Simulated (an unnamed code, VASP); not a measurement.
# Zn16HSe15N (N-H pair in ZnSe): VASP beside the unnamed code, part 2 of 2

Aim: how closely do two programs agree when they are given the same cell, functional and k mesh? The cell is taken from a series of runs on this material, whose earlier steps may have relaxed, scaled, displaced or heated it; both programs get it as it stands.

VASP 6.6.1 and the unnamed code.

So far: The structure; the unnamed code: single point, HSE06.

## Step 3: VASP: single point, HSE06

Level of this step: HSE06; plane waves and PAW (Zn, Se, N, H) (VASP).

The same cell, functional, mesh and smearing now go to VASP, with its own data sets.

Lines of VASP's logs that name or quote its potential files are left out.

The run reads the wave functions of an earlier VASP run, which isn't shown here.

INCAR reads:

```
SYSTEM = Zn16HSe15N
PREC = Accurate
ENCUT = 520
EDIFF = 1E-06
NELM = 100
ISMEAR = -1
SIGMA = 0.01
LREAL = Auto
ALGO = Normal
LHFCALC = .TRUE.
AEXX = 0.25
GGA = PE
HFSCREEN = 0.208
LASPH = .TRUE.
NBANDS = 167
PRECFOCK = Fast
LORBIT = 11
LWAVE = .FALSE.
LCHARG = .FALSE.
ISIF = 2
```

POSCAR reads:

```
Zn16HSe15N
1.0
   -5.7318292421      5.7318292421     -5.7318292421
    5.7318292421      5.7318292421      5.7318292421
    5.7318292421     -5.7318292421     -5.7318292421
Zn Se N H
16 15 1 1
Direct
    0.9977389509      0.9939441825      0.9979059932
    0.9977354714      0.2477448058      0.7440977472
    0.0000597086      0.5036546696      0.5075797969
    0.0000665903      0.7574204474      0.2538254761
    0.2447479891      0.9935483112      0.7437161939
    0.2536454026      0.2500899216      0.5075682115
    0.1791586070      0.4291774160      0.1793355069
    0.2536501773      0.7574148612      0.0002546597
    0.5155786109      0.9734227032      0.5157633536
    0.5074117327      0.2500843259      0.2538217382
    0.5073968764      0.5036624987      0.0002486351
    0.5155638576      0.7655771896      0.7235857719
    0.7435262106      0.9935356180      0.2449229891
    0.7439365130      0.2477464354      0.9979089331
    0.7435419766      0.4947683758      0.7437104648
    0.7233887925      0.7656032236      0.5157652589
    0.9990196633      0.0009221095      0.7510828118
    0.9978508379      0.2478602396      0.4958076856
    0.9947996616      0.5004451652      0.2506088508
    0.9978574889      0.7456542356      0.9980327332
    0.2588710632      0.9976172047      0.5007314827
    0.2504329441      0.2448096369      0.2505965665
    0.2504226887      0.5004342175      0.9949671463
    0.2588633562      0.7505593932      0.7477763600
    0.5005427418      0.9976019910      0.2590431452
    0.4956464573      0.2478727792      0.9980311351
    0.5005498498      0.5088772341      0.7477664883
    0.7509014994      0.0009102319      0.9991811340
    0.7509088638      0.2490286671      0.7510805266
    0.7475846061      0.5088840820      0.5007135091
    0.7475851089      0.7505487091      0.2590458272
    0.5383715377      0.7884046886      0.5385789422
    0.4281972432      0.6782392651      0.4284111656
```

KPOINTS reads:

```
Automatic mesh
0
Gamma
1 1 1
0 0 0
```

The projector-augmented-wave data sets are Zn, Se, N and H (PBE family, release 64).

Run with:

```sh
$ export OMP_NUM_THREADS=3
$ mpirun -np 1 vasp_gam
```

Numbers of over 12 decimals in the logs are rounded to 6 here.

Log:

```text
[banner, memory and clock lines left out]
running    1 mpi-ranks, on    1 nodes
[...]
Offloading initialized ...    1 GPUs detected
[...]
LDA part: xc-table for (Slater+PW92), standard interpolation
 found WAVECAR, reading the header
 POSCAR, INCAR and KPOINTS ok, starting setup
[...]
reading WAVECAR
 the WAVECAR file was read successfully
 initial charge from wavefunction
 entering main loop
       N       E                     dE             d eps       ncg     rms          rms(c)
DAV:   1    -0.125693115330E+03   -0.12569E+03   -0.14087E+01   436   0.346E+01    0.865E+00
DAV:   2    -0.125574097411E+03    0.11902E+00   -0.46209E+00   380   0.130E+01    0.453E+00
DAV:   3    -0.125587455355E+03   -0.13358E-01   -0.44946E-01   372   0.350E+00    0.280E+00
DAV:   4    -0.125587268403E+03    0.18695E-03   -0.49416E-02   364   0.113E+00    0.158E+00
[...]
DAV:  11    -0.125583934515E+03    0.43803E-05   -0.24466E-06   221   0.822E-03    0.209E-02
DAV:  12    -0.125583932558E+03    0.19563E-05   -0.11302E-06   189   0.757E-03    0.116E-02
DAV:  13    -0.125583931582E+03    0.97608E-06   -0.66405E-07   188   0.602E-03
   1 F= -.12558393E+03 E0= -.12558393E+03  d E =-.119787E-11
```

Parts of OUTCAR (step 3):

```text
  Total       -8.5095203     -8.5209928     -8.5086779      1.2542510     -1.2465508     -1.2459107
  in kB      -18.0998900    -18.1242923    -18.0980983      2.6678125     -2.6514341     -2.6500726
  external PRESSURE =     -18.1074269 kB  Pullay stress =       0.0000000 kB

 POSITION                                       TOTAL-FORCE (eV/Angst)
 -----------------------------------------------------------------------------------
      5.69808      5.69616     -5.74158         0.002814      0.002358     -0.007400
     -0.03378      2.87384     -8.56386         0.002530      0.007798     -0.002376
      5.79588     -0.02216     -0.02284        -0.000545      0.000872     -0.000292
      5.79591      2.88690      2.88614        -0.000832      0.000780     -0.000623
      8.55485      2.83485      0.02914        -0.006628      0.004456     -0.004227
      2.88891     -0.02197     -2.92967         0.000005      0.000459      0.000236
      2.46099      2.45896      0.40514         0.008604      0.008845     -0.008995
      2.88895      5.79379      2.88603        -0.000107     -0.000509     -0.000417
      5.58055      5.57843     -0.33198         0.015383      0.015148      0.060529
     -0.02009      2.88698     -2.92982         0.000304      0.000347      0.001145
     -0.01998      5.79379     -0.02283         0.000190     -0.000430     -0.000086
      5.58050      3.19581     -2.71444         0.015382     -0.059631     -0.015163
      2.83687      8.55269      0.02915         0.003577     -0.006108     -0.003742
      2.87577     -0.03569     -8.56392         0.007491      0.002483     -0.002596
[...]
-----------------------------------------------------------------------------------
    total drift:                               -0.013945     -0.020834      0.013608

  FREE ENERGIE OF THE ION-ELECTRON SYSTEM (eV)
  ---------------------------------------------------
  free  energy   TOTEN  =      -125.5839315823 eV

  energy  without entropy=     -125.5839315823  energy(sigma->0) =     -125.58393158

[... 3 further parts left out ...]
[key lines of the parts left out:]
E-fermi :   0.7983
```

The run ends at a pressure of -1.81 GPa, with forces up to 2.5 eV/Å.

## Step 4: Comparison

Known differences besides the potentials themselves: exact exchange at q = 0 is treated differently, which shows on coarse meshes; VASP keeps PBE cores, the unnamed code makes them for the functional; the data sets hold 438 valence electrons in the unnamed code (on its default PAW (the set named soft_2) files) and 288 in VASP; the cutoff is 420 eV in the unnamed code and 520 eV in VASP (PREC = Accurate, projectors in real space); VASP takes a coarser grid for exact exchange (PRECFOCK = Fast). Total energies have different zeros and are not compared.

The two programs side by side:

| quantity | unnamed code | VASP | difference |
| --- | --- | --- | --- |
| gap on the k mesh (eV) | 2.187 | 2.203 | -0.015 |

Forces on 7 of the 33 atoms, those with the largest forces and the largest differences (eV/Å; atoms numbered as in POSCAR):

| atom | unnamed code x, y, z | VASP x, y, z |
| --- | --- | --- |
| Zn9 | -0.007, -0.008, 0.033 | 0.015, 0.015, 0.061 |
| Zn12 | -0.007, -0.033, 0.008 | 0.015, -0.060, -0.015 |
| Zn16 | -0.033, -0.008, 0.008 | -0.061, 0.015, -0.015 |
| Se17 | 0.007, -0.009, 0.009 | 0.019, -0.011, 0.010 |
| Se28 | -0.008, 0.007, 0.008 | -0.011, 0.022, 0.010 |
| N32 | -1.385, -1.384, 1.385 | -1.382, -1.381, 1.382 |
| H33 | 1.449, 1.450, -1.450 | 1.420, 1.421, -1.421 |

The forces differ by 9.6 meV/Å r.m.s., which is 2.8 % of the r.m.s. force of 0.345 eV/Å (both taken over all components). A gap on the mesh is an upper bound, since the band edges may lie between its points.

## Step 5: What came out

| Item | Value |
| --- | --- |
| r.m.s. force difference (single point, HSE06) | 2.8 % of the r.m.s. force |

**Reading.** The r.m.s. force difference is 2.8 % of the r.m.s. force (single point, HSE06), within the 3 % picked in this series as the mark of a large difference. The data sets hold unlike numbers of valence electrons (438 in the unnamed code and 288 in VASP), so part of the differences may come from the potentials. Such differences can come from data sets, numerical settings and the points named under the comparisons, not from the functional's error against experiment.

[Lines on the potential files, build, host, timing and source positions are cut from VASP's logs without a mark.]

[Logs are printed without paths, hosts, clocks, repeated set-up lines and the standing remarks that a program may print on its own settings, such as how far it seeks lower states.]

[Hosts, paths, dates, database ids (printed as entryN), source tags and the programs' standing remarks are cut or masked in the printed files.]

[VASP runs that did not converge can be left out without a line of their own.]
